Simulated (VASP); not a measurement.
# CaGdAlO4 in VASP: a series of runs

The runs below take CaGdAlO4 through single point, with PBEsol.

All numbers are computed with VASP 6.6.1; they aren't measurements. Logs are shortened: lines on timing, memory, paths and dates and some standing lists are left out, and cuts for length are marked.

## (1) The cell of the first run

The cell holds a disordered packing, 14 atoms: a = 5.772 Å, b = 5.772 Å, c = 5.772 Å, α = 90.00°, β = 90.00°, γ = 90.00°.

## (2) Single point, PBEsol, collinear spin, ferromagnetic start

File INCAR:

```
PREC = Accurate
ENCUT = 520
EDIFF = 1E-6
ISMEAR = 0
SIGMA = 0.1
LREAL = False
LASPH = True
NELM = 200
ALGO = Normal
ISIF = 2
LWAVE = False
LCHARG = True
ISPIN = 2
MAGMOM = 0 0 0 0 7.45 7.45 0 0 0 0 0 0 0 0
LORBIT = 11
LMAXMIX = 6
GGA = PS
LELF = True
LVHAR = True
NBANDS = 72
GGA_COMPAT = False
```

File KPOINTS:

```
regular mesh
0
Gamma
  1 1 1
```

File POSCAR:

```
CaGdAlO4
1.0
    5.7718324461      0.0000000000      0.0000000000
    0.0000000000      5.7718324461      0.0000000000
    0.0000000000      0.0000000000      5.7718324461
Al Ca Gd O
2 2 2 8
Direct
    0.8067025582      0.7879055815      0.3546126848
    0.5092843612      0.4769012312      0.7100102157
    0.4121193784      0.4030832533      0.1437520939
    0.9898348667      0.7410199516     -0.0498063661
    0.8834499351      0.3030571342      0.4971985980
    0.3557572087     -0.0011478157      0.6150154276
    0.5639666484      0.2328908562      0.8021667370
    0.6191558805      1.0600571062      0.3222642059
    0.7381901744      0.6324398766      0.6559954807
    0.0122595381      1.1117233669     -0.2599981919
    0.3531696422      0.6987657798     -0.1626275552
    0.7767517581      0.5438032080      0.1918101418
    0.0504749579      0.9451215105      0.2614429670
    0.3055306987      0.3683175179      0.4732032722
```

Potentials or basis: VASP PAW PBE potentials, release 64 (Al, Ca_sv, Gd, O).

Run with:

```
$ cat potpaw_PBE.64/Al/POTCAR potpaw_PBE.64/Ca_sv/POTCAR potpaw_PBE.64/Gd/POTCAR potpaw_PBE.64/O/POTCAR > POTCAR
$ mpirun -np 1 vasp_gam > vasp.out
```

OUTCAR:

```text
PREC = Accurate
   ENCUT = 520
   EDIFF = 1E-6
   ISMEAR = 0
   LREAL = False
   LASPH = True
   NELM = 200
   ISIF = 2
   ISPIN = 2
   LORBIT = 11
   GGA = PS

 ion  position               nearest neighbor table
   1  0.807  0.788  0.355-  12 1.70  13 1.76   8 1.92   9 2.00   4 2.58   5 2.95   5 3.12   2 3.22
                             6 3.24
   2  0.509  0.477  0.710-   7 1.54   9 1.63  11 1.73  14 1.91   3 2.60   5 2.68   6 2.95   6 3.19
                             1 3.22
   3  0.412  0.403  0.144-  14 2.01  12 2.27   7 2.37  11 2.48   8 2.53   2 2.60
   4  0.990  0.741  0.950-  13 2.18  12 2.18  11 2.21   9 2.32  10 2.46   1 2.58   6 3.23
   5  0.883  0.303  0.497-  10 1.93   9 2.27   8 2.31  12 2.33  14 2.47   7 2.58  13 2.66   2 2.68
                             1 2.95   1 3.12   6 3.31
   6  0.356  0.999  0.615-   7 2.11  11 2.16  10 2.21   8 2.30  14 2.30  13 2.71   2 2.95   2 3.19
                             4 3.23   1 3.24   5 3.31
   7  0.564  0.233  0.802-   2 1.54   6 2.11   3 2.37   5 2.58
   8  0.619  0.060  0.322-   1 1.92   6 2.30   5 2.31   3 2.53
   9  0.738  0.632  0.656-   2 1.63   1 2.00   5 2.27   4 2.32
  10  0.012  0.112  0.740-   5 1.93   6 2.21   4 2.46
  11  0.353  0.699  0.837-   2 1.73   6 2.16   4 2.21   3 2.48
  12  0.777  0.544  0.192-   1 1.70   4 2.18   3 2.27   5 2.33
  13  0.050  0.945  0.261-   1 1.76   4 2.18   5 2.66   6 2.71
  14  0.306  0.368  0.473-   2 1.91   3 2.01   6 2.30   5 2.47

  LATTYP: Found a simple cubic cell.
 ALAT       =     5.7718324461

  Lattice vectors:

 A1 = (   5.7718324461,   0.0000000000,   0.0000000000)
 A2 = (   0.0000000000,   5.7718324461,   0.0000000000)
 A3 = (   0.0000000000,   0.0000000000,   5.7718324461)

Analysis of symmetry for initial positions (statically):
=====================================================================
 Subroutine PRICEL returns:
 Original cell was already a primitive cell.

 Routine SETGRP: Setting up the symmetry group for a
 simple cubic supercell.

 Subroutine GETGRP returns: Found  1 space group operations
 (whereof  1 operations were pure point group operations)
 out of a pool of 48 trial point group operations.

The static configuration has the point symmetry C_1 .

Analysis of symmetry for dynamics (positions and initial velocities):
=====================================================================
 Subroutine PRICEL returns:
 Original cell was already a primitive cell.

 Routine SETGRP: Setting up the symmetry group for a
 simple cubic supercell.

 Subroutine GETGRP returns: Found  1 space group operations
 (whereof  1 operations were pure point group operations)
 out of a pool of 48 trial point group operations.

The dynamic configuration has the point symmetry C_1 .

Analysis of structural, dynamic, and magnetic symmetry:
=====================================================================
 Subroutine PRICEL returns:
 Original cell was already a primitive cell.

 Routine SETGRP: Setting up the symmetry group for a
 simple cubic supercell.

 Subroutine GETGRP returns: Found  1 space group operations
 (whereof  1 operations were pure point group operations)
 out of a pool of 48 trial point group operations.

The overall configuration has the point symmetry C_1 .

 Subroutine INISYM returns: Found  1 space group operations
 (whereof  1 operations are pure point group operations),
 and found     1 'primitive' translations

----------------------------------------------------------------------------------------

                                     Primitive cell

  volume of cell :     192.2831

  direct lattice vectors                    reciprocal lattice vectors
     5.771832446  0.000000000  0.000000000     0.173255203  0.000000000  0.000000000
     0.000000000  5.771832446  0.000000000     0.000000000  0.173255203  0.000000000
[... 90 lines left out ...]
   NFREE  =      0    steps in history (QN), initial steepest desc. (CG)
   ISIF   =      2    stress and relaxation
   ISYM   =      2    0-nonsym 1-usesym 2-fastsym
   POTIM  = 0.5000    time-step for ionic-motion
   TEBEG  =    0.0;   TEEND  =   0.0 temperature during run
   PSTRESS=    0.0 pullay stress
   NELECT =     110.0000    total number of electrons
   NUPDOWN=      -1.0000    fix difference up-down
   EMIN   =  10.00;   EMAX   =-10.00  energy-range for DOS
   EFERMI =   0.00;   METHOD = LEGACY
   ISMEAR =     0;   SIGMA  =   0.10  broadening in eV -4-tet -1-fermi 0-gaus
   EFERMI_NEDOS =   21; number of points for ismear=-14 and -15
   IALGO  =     38    algorithm
   IMIX   =      4    mixing-type and parameters
     AMIX     =   0.40;   BMIX     =  1.00
     AMIX_MAG =   1.60;   BMIX_MAG =  1.00
  volume/ion in A,a.u.               =      13.73        92.69
  Fermi-wavevector in a.u.,A,eV,Ry     =   1.359018  2.568172 25.129023  1.846931
  Thomas-Fermi vector in A             =   2.485802
   LORBIT       =     11    0 simple, 1 ext, 2 COOP (PROOUT), +10 PAW based schemes
   GGA     = PS    functional components
   LHFCALC =     F    Hartree Fock is set to
   AEXX    =    0.0000 exact exchange contribution
   IVDW    =     0    specifies the selected vdW correction
   LEPSILON=     F    determine dielectric tensor
   LRPA    =     F    only Hartree local field effects (RPA)
 spin polarized calculation
 Gauss-broadening in eV      SIGMA  =   0.10
  energy-cutoff  :      520.00
  volume of cell :      192.28
 maximum number of plane-waves:      2593
 NGX is ok and might be reduce to    42
   NGX = 21   NGY = 21   NGZ = 21

 number of electron     110.0000008 magnetization      13.9999909

 Free energy of the ion-electron system (eV)
  ---------------------------------------------------
  ext. energy  EPLUGINS =         0.00000000
  ---------------------------------------------------
  free energy    TOTEN  =      -114.85855351 eV

  energy without entropy =     -114.85855351  energy(sigma->0) =     -114.85855351

 E-fermi :   3.1965     XC(G=0): -10.3559

 val. band max:        2.7224175774   @ k =   0.0000   0.0000   0.0000
 cond. band min:       5.3287312039   @ k =   0.0000   0.0000   0.0000
 fundamental gap:      2.6063136265
 Fermi energy:         3.1965485085

 spin component 1

 k-point     1 :       0.0000    0.0000    0.0000
  band No.  band energies     occupation
      1     -39.7054      1.00000
      2     -39.6335      1.00000
      3     -35.8232      1.00000
      4     -35.4119      1.00000
      5     -18.7570      1.00000
      6     -18.2587      1.00000
[... 59 lines left out ...]
     66       7.7205      0.00000
     67       7.8903      0.00000
 Fermi energy:         3.1965485085

 spin component 2

 k-point     1 :       0.0000    0.0000    0.0000
  band No.  band energies     occupation
      1     -36.6713      1.00000
      2     -36.5711      1.00000
      3     -35.8201      1.00000
      4     -35.4079      1.00000
      5     -17.7460      1.00000
      6     -17.6976      1.00000
[... 59 lines left out ...]
     66       7.9424      0.00000
     67       8.3113      0.00000
 [bands above 67 left out]

------------------------ aborting loop because EDIFF is reached ----------------------------------------

  FORCE on cell =-STRESS in cart. coord.  units (eV):
  Direction    XX          YY          ZZ          XY          YZ          ZX
  --------------------------------------------------------------------------------------
  -------------------------------------------------------------------------------------
  Total       18.8748393     17.6520870     21.6769268     -4.4211391     -3.8957882     -7.1994934
  in kB      157.2724674    147.0840218    180.6205446    -36.8386426    -32.4612151    -59.9889659
  external PRESSURE =     161.6590113 kB  Pullay stress =       0.0000000 kB

 VOLUME and BASIS-vectors are now :
 -----------------------------------------------------------------------------
  energy-cutoff  :      520.00
  volume of cell :      192.28
      direct lattice vectors                 reciprocal lattice vectors
     5.771832446  0.000000000  0.000000000     0.173255203  0.000000000  0.000000000
     0.000000000  5.771832446  0.000000000     0.000000000  0.173255203  0.000000000
     0.000000000  0.000000000  5.771832446     0.000000000  0.000000000  0.173255203

 POSITION                                       TOTAL-FORCE (eV/Angst)
 -----------------------------------------------------------------------------------
      4.65615      4.54766      2.04676        -1.223766      3.332290      1.901891
      2.93950      2.75259      4.09806        -6.496436      5.141728     -3.461294
      2.37868      2.32653      0.82971         0.939249     -1.359843     -0.457460
      5.71316      4.27704      5.48436         0.337442      1.172904     -1.780043
      5.09912      1.74920      2.86975         1.138785     -2.175070     -2.513031
      2.05337      5.76521      3.54977        -0.573743      0.191765     -1.869808
      3.25512      1.34421      4.62997         1.977808     -5.010808      3.352795
      3.57366      0.34664      1.86005         0.243734     -1.725645      1.406272
      4.26071      3.65034      3.78630         3.653714      3.395294     -3.129442
      0.07076      0.64485      4.27117         1.685028     -2.278360      2.216366
      2.03844      4.03316      4.83317        -1.238245     -1.511473      1.839233
      4.48328      3.13874      1.10710        -0.369088      0.095953     -0.417981
      0.29133      5.45508      1.50900         0.553344     -1.167875      1.423692
      1.76347      2.12587      2.73125        -0.627826      1.899139      1.488810
 -----------------------------------------------------------------------------------
    total drift:                               -0.001805      0.005232     -0.000173

  FREE ENERGIE OF THE ION-ELECTRON SYSTEM (eV)
  ---------------------------------------------------
  free  energy   TOTEN  =      -114.8585535094 eV

  energy  without entropy=     -114.8585535094  energy(sigma->0) =     -114.85855351

 total charge

# of ion       s       p       d       f       tot
--------------------------------------------------
    1        0.359   0.448   0.000   0.000   0.807
    2        0.422   0.617   0.000   0.000   1.039
    3        2.039   5.884   0.374   0.000   8.298
    4        2.041   5.893   0.375   0.000   8.309
    5        2.033   5.670   0.628   7.097  15.428
    6        2.032   5.664   0.573   7.062  15.332
    7        1.568   3.623   0.000   0.000   5.191
    8        1.548   3.458   0.000   0.000   5.006
    9        1.553   3.610   0.000   0.000   5.163
   10        1.572   3.477   0.000   0.000   5.050
   11        1.555   3.557   0.000   0.000   5.111
   12        1.552   3.564   0.000   0.000   5.116
   13        1.551   3.473   0.000   0.000   5.023
   14        1.550   3.527   0.000   0.000   5.077
--------------------------------------------------
tot         21.374  52.466   1.951  14.159  89.951

 magnetization (x)

# of ion       s       p       d       f       tot
--------------------------------------------------
    1        0.000   0.000   0.000   0.000   0.000
    2        0.000   0.001   0.000   0.000   0.001
    3       -0.000   0.000   0.003   0.000   0.003
    4       -0.000   0.001   0.004   0.000   0.004
    5       -0.003  -0.068   0.054   6.755   6.738
    6       -0.004  -0.072   0.046   6.793   6.763
    7       -0.001   0.000   0.000   0.000  -0.001
    8       -0.001  -0.001   0.000   0.000  -0.002
    9       -0.000  -0.000   0.000   0.000  -0.001
   10       -0.001   0.014   0.000   0.000   0.013
   11       -0.001   0.000   0.000   0.000  -0.001
   12       -0.000   0.011   0.000   0.000   0.011
   13       -0.000   0.004   0.000   0.000   0.004
   14        0.000   0.005   0.000   0.000   0.005
--------------------------------------------------
tot         -0.011  -0.105   0.106  13.547  13.537
```

It took 8.3 min on 1 thread of AMD EPYC (Zen 3), shared host; peak memory 0.4 GiB.

Results:

* Free energy: -114.8586 eV
* Pressure: 16.2 GPa
* Largest force: 8.979 eV/Å
* Net moment: 14.00 μB per cell
* Site moments: Al +0.00; Ca +0.00; Gd +6.74, +6.76; O -0.00, +0.01, +0.00 (each value once) μB
* Valence electrons inside the program's atomic spheres: Al 0.81, 1.04; Ca 8.30, 8.31; Gd 15.43, 15.33; O 5.19, 5.01, 5.16, 5.05, 5.11, 5.12, 5.02, 5.08

Forces on the atoms (eV/Å):
```
Al  -1.224  3.332  1.902
Al  -6.496  5.142 -3.461
Ca   0.939 -1.360 -0.457
Ca   0.337  1.173 -1.780
Gd   1.139 -2.175 -2.513
Gd  -0.574  0.192 -1.870
O    1.978 -5.011  3.353
O    0.244 -1.726  1.406
O    3.654  3.395 -3.129
O    1.685 -2.278  2.216
O   -1.238 -1.511  1.839
O   -0.369  0.096 -0.418
O    0.553 -1.168  1.424
O   -0.628  1.899  1.489
```

Caveat: the k points lie up to 1.09 Å⁻¹ apart, too coarse for converged energies, forces and pressures; the PAW data sets were made with another functional, which shifts forces and pressure a little; spin-orbit coupling is left out, which moves the levels of the heavy elements; semilocal functionals describe open f shells poorly, which spoils levels, moments and volumes.

[end of part 1 of 2]
